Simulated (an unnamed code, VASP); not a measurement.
# AlN: VASP beside the unnamed code

Wanted: the spread between two codes on one cell, functional and k mesh. The structure shown comes from an earlier run, which isn't shown and may have moved the atoms alone. Other levels of theory on this material are compared in a session of their own.

Main program and level: unnamed code; plane waves, with VASP 6.6.1 beside it; PBEsol.

### Step 1. The starting structure

The structure is hexagonal, space group P6_3mc (No. 186). Conventional cell: a = 3.114 Å, b = 3.114 Å, c = 4.983 Å, α = 90.00°, β = 90.00°, γ = 120.00°. Nearest to Al lie 4 N at 1.89 to 1.90 Å. Nearest to N lie 4 Al at 1.89 to 1.90 Å. Farther neighbours and most contacts between anions are not listed.

### Step 2. The unnamed code: elastic constants, PBEsol

The unnamed code runs on its default PAW (the set named soft_2) files.

Elastic constants are differences of stresses under small strains, so they test the stress and the mesh.

input.yaml reads:

```yaml
crystal:
  lattice:
    - [3.1138199898, 0.0, 0.0]
    - [-1.5569099949, 2.696647214, 0.0]
    - [0.0, 0.0, 4.9833474562]
  atoms:
    - { symbol: Al, position: [0.3333333333, 0.6666666667, -0.0009966511] }
    - { symbol: Al, position: [0.6666666667, 0.3333333333, 0.4990033489] }
    - { symbol: "N", position: [0.3333333333, 0.6666666667, 0.3809966511] }
    - { symbol: "N", position: [0.6666666667, 0.3333333333, 0.8809966511] }
kpoints:
  mp_grid: { grid: [9, 9, 4] }
hamiltonian:
  xc: pbesol
scf:
  occupations: { method: gaussian, width: 0.02 }
output:
  forces: true
  stress: true
  eigenvalues: true
elastic:
  mode: relaxed_ion
  stencil: two_point
```

The run is started by

```console
> dft run input.yaml --threads 4 --pin off --max-ram 8192MiB --backend cpu --events-out ev --progress --plain --runs-dir out
```

Numbers of over 12 decimals in the logs are rounded to 6 here.

Log:

```text
Engine: dft, aarch64-unknown-linux-gnu
Pseudopotentials: kind: paw
Pseudopotential: Al, paw, valence charge 3, recommended cutoff 420 eV (normal), Al.paw
Pseudopotential: N, paw, valence charge 5, recommended cutoff 420 eV (normal), N.paw
Functional definition: PBEsol
  exchange = pbesol_x
  correlation = pbesol_c
Crystal: 4 atoms, lattice volume = 41.845 Å³
Basis set: ecut = 420 eV, 809 PW (Γ), exchange–correlation on 48×48×72 points (8 copies of the dense FFT grid, shifted against one another)
Bands: 12, of which v1, the nominal top of the filled ones, is band 8 counted from 1 (7 counted from 0)
Symmetry: 12 space group operations
Space group: P63mc (ITA 186), of the structure as read, at distance tolerance 3.5e-5 Å
k-points: 36 of 324 (time reversal used)
Non-local potential: Al, projectors of the file, l = 0: 2, l = 1: 2, l = 2: 1
Non-local potential: N, projectors of the file, l = 0: 2, l = 1: 2, l = 2: 1
PAW form: soft (Blöchl's): semilocal exchange-correlation on the pseudo side does not see the compensation charge
PAW frozen core: Al, regenerated for the run's functional, and the local potential with it (the file was generated under x = pbe(κ = 0.804, μ = 0.219515), c = pbe(β = 0.066725))
PAW frozen core: N, regenerated for the run's functional, and the local potential with it (the file was generated under x = pbe(κ = 0.804, μ = 0.219515), c = pbe(β = 0.066725))
PAW one-centre angular grid: Al, 110 points (default); XC on 64 Gauss nodes
PAW one-centre angular grid: N, 110 points (default); XC on 64 Gauss nodes
Initial density: superposition of atomic densities (neutral atoms: chi_scale 0, normalization atom), corrected by the library's trained network
Initial wavefunctions: pseudopotential atomic-orbital guess
Functional: x = pbesol(κ = 0.804, μ = 0.123457), c = pbesol(β = 0.046)
SCF iter   1: F=—  HF=-1811.930658 eV  |F-HF|=—  |Δ(HF+E_count)|=         —  Δρ=1.04e-2  dr2=4.79e-2  ethr=1.77e-3  ⟨swp⟩=6.2  Hψ=2940  notcnv=0
preconditioner: auto → none  [insulator: Δε(μ)=4.015 eV  Ē_g=12.942 eV  σ=0.020 eV  W_gap=1.00  n_scr=2 (ndim 8)  ℏωp=23.0 eV  f_vac=0.000  D(μ)=0.00/eV (n_scr^D=0)  ε∞_Penn≈4.1]
SCF iter   2: F=—  HF=-1811.917057 eV  |F-HF|=—  |Δ(HF+E_count)|=   1.36e-2  Δρ=1.32e-3  dr2=7.87e-4  ethr=2.99e-4  ⟨swp⟩=2.9  Hψ=1074  notcnv=0
SCF iter   3: F=—  HF=-1811.916902 eV  |F-HF|=—  |Δ(HF+E_count)|=   1.55e-4  Δρ=4.81e-4  dr2=5.23e-5  ethr=4.92e-6  ⟨swp⟩=2.1  Hψ=684  notcnv=0
SCF iter   4: F=—  HF=-1811.916751 eV  |F-HF|=—  |Δ(HF+E_count)|=   1.51e-4  Δρ=1.98e-5  dr2=6.46e-8  ethr=3.27e-7  ⟨swp⟩=1.2  Hψ=473  notcnv=0
SCF iter   5: F=—  HF=-1811.916751 eV  |F-HF|=—  |Δ(HF+E_count)|=   6.59e-7  Δρ=2.59e-6  dr2=9.23e-10  ethr=4.04e-10  ⟨swp⟩=2.1  Hψ=718  notcnv=0
SCF iter   6: F=—  HF=-1811.916751 eV  |F-HF|=—  |Δ(HF+E_count)|=  3.41e-10  Δρ=2.75e-7  dr2=2.39e-11  ethr=5.77e-12  ⟨swp⟩=2.3  Hψ=652  notcnv=0
SCF iter   7: F=—  HF=-1811.916751 eV  |F-HF|=—  |Δ(HF+E_count)|=  8.87e-12  Δρ=7.47e-8  dr2=1.59e-12  ethr=1.49e-13 (applied; sched 1.00e-12)  ⟨swp⟩=2.0  Hψ=700  notcnv=0
SCF iter   8: F=-1811.916751 eV  HF=-1811.916751 eV  |F-HF|=0.00e0  |Δ(HF+E_count)|=  6.82e-13  Δρ=8.80e-9  dr2=2.12e-14  ethr=1.00e-12  ⟨swp⟩=2.5  Hψ=1625  notcnv=0
SCF 1 converged in 8 iterations: F = -1811.916751 eV  dr2 = 2.12e-14
  greatest PAW one-centre occupation: 0.785 electrons in one spin orbital (limit 2), on the N atom at site 3 (counted from 0), in its partial waves of l = 0
Crystal: 4 atoms, lattice volume = 41.761 Å³
Symmetry: 4 space group operations
k-points: 75 of 324 (time reversal used)
Initial density: handed on by an earlier stage of this run
Initial wavefunctions: pseudopotential atomic-orbital guess (no wavefunctions were taken with the density)
iter 1 solved again at ethr=6.00e-6 eV; its pass at ethr=3.10e-3 eV (dr2=9.60e-4 eV) is discarded
SCF iter   1: F=—  HF=-1811.916980 eV  |F-HF|=—  |Δ(HF+E_count)|=         —  Δρ=1.77e-3  dr2=9.83e-4  ethr=6.00e-6  ⟨swp⟩=2.1  Hψ=7884  notcnv=0
preconditioner: auto → none  [insulator: Δε(μ)=4.100 eV  Ē_g=13.020 eV  σ=0.020 eV  W_gap=1.00  n_scr=2 (ndim 8)  ℏωp=23.0 eV  f_vac=0.000  D(μ)=0.00/eV (n_scr^D=0)  ε∞_Penn≈4.1]
[...]
SCF 27 converged in 12 iterations: F = -1811.916651 eV  dr2 = 2.13e-20
relax step   3: F+E_penalty+E_count = -1811.91665132 eV  Δ(F+E_penalty+E_count) = -3.356e-10 eV  max|allowed force component| = 2.050e-5 eV/Å  Δτ_max = 0.0000 Å  (12 SCF iters, accepted)
[...]
SCF iter   9: F=—  HF=-1811.916651 eV  |F-HF|=—  |Δ(HF+E_count)|=  9.09e-13  Δρ=3.01e-8  dr2=1.40e-13  ethr=8.02e-15 (applied; sched 1.00e-12)  ⟨swp⟩=1.0  Hψ=1140  notcnv=0
iter 10 did not close the SCF: its close was put off for the readings that it lacked (scf_convergence_deferred on its scf_iter line)
SCF iter  10: F=-1811.916651 eV  HF=-1811.916651 eV  |F-HF|=0.00e0  |Δ(HF+E_count)|=  4.55e-13  Δρ=3.34e-10  dr2=3.42e-17  ethr=8.77e-16 (applied; sched 1.00e-12)  ⟨swp⟩=2.1  Hψ=1809  notcnv=0
iter 11 did not close the SCF: its close was put off for the readings that it lacked (scf_convergence_deferred on its scf_iter line)
SCF iter  11: F=-1811.916651 eV  HF=-1811.916651 eV  |F-HF|=4.55e-13  |Δ(HF+E_count)|=  4.55e-13  Δρ=5.77e-11  dr2=6.14e-19  ethr=6.25e-16 (applied; sched 1.00e-12)  ⟨swp⟩=1.0  Hψ=1140  notcnv=0
iter 12 did not close the SCF: its close was put off for the readings that it lacked (scf_convergence_deferred on its scf_iter line)
SCF iter  12: F=-1811.916651 eV  HF=-1811.916651 eV  |F-HF|=0.00e0  |Δ(HF+E_count)|=  4.55e-13  Δρ=1.43e-11  dr2=6.00e-20  ethr=6.25e-16 (applied; sched 1.00e-12)  ⟨swp⟩=1.0  Hψ=1140  notcnv=0
iter 13 did not close the SCF: its close was put off for the readings that it lacked (scf_convergence_deferred on its scf_iter line)
SCF iter  13: F=-1811.916651 eV  HF=-1811.916651 eV  |F-HF|=0.00e0  |Δ(HF+E_count)|=  2.27e-13  Δρ=3.03e-12  dr2=3.90e-21  ethr=6.25e-16 (applied; sched 1.00e-12)  ⟨swp⟩=1.0  Hψ=1140  notcnv=0
SCF iter  14: F=-1811.916651 eV  HF=-1811.916651 eV  |F-HF|=2.27e-13  |Δ(HF+E_count)|=  4.55e-13  Δρ=6.08e-13  dr2=4.14e-22  ethr=1.00e-12  ⟨swp⟩=1.0  Hψ=2660  notcnv=0
SCF 28 converged in 14 iterations: F = -1811.916651 eV  dr2 = 4.14e-22
SCF converged after 8 iterations
Free energy (F): -1811.916751 eV
Harris-Foulkes:  -1811.916751 eV  (|F-HF|=0.00e0)
Internal energy: -1811.916751 eV  (E = F + TS)
E sigma→0 (E₀):  -1811.916751 eV
Fermi energy:    9.088650 eV
--- Per-component energies (eV) ---
  E_band       = 28.525059
  E_kinetic    = 317.498915
  E_local      = -446.169197  (includes V_loc(G=0)·N_el)
  E_nonlocal   = 111.269520
  E_hartree    = 153.721455
  E_xc         = -201.379162
  E_vxc        = -214.927117  (∫ρ·V_xc dr)
  E_paw        = -1155.479884  (= ΣΔE_a)
  E_vpaw       = -46.590159  (= ΣTr[D̂ρ^β])
  E_aug_tail   = 0.000188  (compensation charges beyond the density's cutoff)
  E_ewald      = -591.473061
  E_core_change = 0.094476  (= ΣΔE_core)
  E_smearing   = -0.000000  (= −TS)
  E_closure    = 0.000000  (closes the sum)
  Σ components = -1811.916751   (vs F -1811.916751, Δ=0.00e0)
--- Forces (eV/Å), atoms counted from 1 ---
  atom   1  Al     0.00000000    -0.00000000    -0.00000701
  atom   2  Al     0.00000000     0.00000000    -0.00000701
  atom   3  N     -0.00000000     0.00000000     0.00000615
  atom   4  N      0.00000000    -0.00000000     0.00000615
  max |Σ_I F_I| component: 1.72e-6 eV/Å
--- Stress (GPa, compression-positive) ---
        0.003337       0.000000      -0.000000
        0.000000       0.003337      -0.000000
        0.000000       0.000000       0.011746
  P = ⅓ Tr σ = 0.0061 GPa (0.061 kbar)
--- Band table (eV; the first three rows and the last of 36) ---
  k-point 0: bands = [... 4 lower, 6.1625, 6.8170, 6.8170, 7.0414, 11.1359, 13.5805, 17.5270, 18.0548]
  k-point 1: bands = [... 4 lower, 6.2536, 6.2536, 6.7162, 6.7162, 12.1029, 13.7007, 17.1917, 18.0241]
  k-point 2: bands = [... 4 lower, 6.4800, 6.4800, 6.4800, 6.4800, 13.3957, 13.3957, 17.2384, 17.2384]
  k-point 35: bands = [... 4 lower, 3.1283, 3.1283, 6.2402, 6.2402, 14.3204, 14.3204, 14.7380, 14.7380]
--- Elastic constants: 3 strain directions × 2 members + reference (group order 12) ---
  dense FFT box of the reference and of every strained cell: 24×24×36
  strains applied: 11, 33, 23; error gains: componentwise 1.00 (the most a stress slope's error grows in a printed constant), spectral 1.41 (1 for all six strains in a standard setting)
  C = ∂σ_k/∂η_j (tension-positive GPa; Voigt order 11 22 33 23 13 12):
       378.583    136.322    106.475      0.000      0.000      0.000
       136.322    378.583    106.475      0.000      0.000     -0.000
       106.666    106.666    352.918      0.000      0.000      0.000
         0.000     -0.000     -0.000    110.960      0.000      0.000
        -0.000      0.000      0.000      0.000    110.960      0.000
        -0.000      0.000      0.000      0.000      0.000    121.131
  reference stress σ⁰ (GPa):     -0.003     -0.003     -0.012      0.000      0.000     -0.000
  C* (energy form; C + prestress term) asymmetry max|C*_kj − C*_jk| = 1.828e-1 GPa — a small one proves nothing (zero by symmetry where the batch's group is 432, −43m or m−3m); a large one is finite-difference/SCF noise where every solve meets its electron count
  moduli (Voigt/Reuss/Hill, GPa): K = 201.00/200.14/200.57   G = 119.32/118.71/119.01   E = 298.08   ν = 0.252
  mechanically stable: yes (min eigenvalue of sym C = 110.96 GPa)
  strain η (Voigt 11):  stress-route row diagonal C_11 = 378.58 GPa, energy-path curvature d²(F+E_count+ΔE)/dδ²/Ω₀ = 378.93 GPa
         δ    σ_11 (GPa)             F (eV)   n_scf  n_hpsi   n_pw
    -2.000e-3      -0.7639       -1811.9165203      14   21175    828   relax 4 steps, max|allowed force component| 3.82e-6 eV/Å
     2.000e-3       0.7504       -1811.9165112      14   21192    832   relax 3 steps, max|allowed force component| 1.32e-5 eV/Å
  strain η (Voigt 33):  stress-route row diagonal C_33 = 352.92 GPa, energy-path curvature d²(F+E_count+ΔE)/dδ²/Ω₀ = 352.81 GPa
         δ    σ_33 (GPa)             F (eV)   n_scf  n_hpsi   n_pw
    -2.000e-3      -0.7162       -1811.9165476      14   10187    828   relax 5 steps, max|allowed force component| 1.79e-7 eV/Å
     2.000e-3       0.6954       -1811.9165717      14   10163    833   relax 3 steps, max|allowed force component| 1.92e-6 eV/Å
  strain η (Voigt 23):  stress-route row diagonal C_44 = 110.96 GPa, energy-path curvature d²(F+E_count+ΔE)/dδ²/Ω₀ = 111.26 GPa
         δ    σ_23 (GPa)             F (eV)   n_scf  n_hpsi   n_pw
    -2.000e-3      -0.2219       -1811.9166513      14   26906    830   relax 3 steps, max|allowed force component| 1.38e-5 eV/Å
     2.000e-3       0.2219       -1811.9166513      14   26850    830   relax 3 steps, max|allowed force component| 2.05e-5 eV/Å
```

Elapsed: 43 s, on 4 threads of Arm Neoverse N1, shared host; peak memory 0.38 GiB.

In the SCF lines HF is the Harris–Foulkes energy and dr2 the Hartree energy of the density residual, in eV; the loop may stop once dr2 is under the threshold and the program's other checks hold. Hψ counts applications of the Hamiltonian.

(Part 1 of 2 ends here.)

[Lines on the potential files, build, host, timing and source positions are cut from VASP's logs without a mark.]

[Logs are printed without paths, hosts, clocks, repeated set-up lines and the standing remarks that a program may print on its own settings, such as how far it seeks lower states.]

[Hosts, paths, dates, database ids (printed as entryN), source tags and the programs' standing remarks are cut or masked in the printed files.]

[VASP runs that did not converge can be left out without a line of their own.]
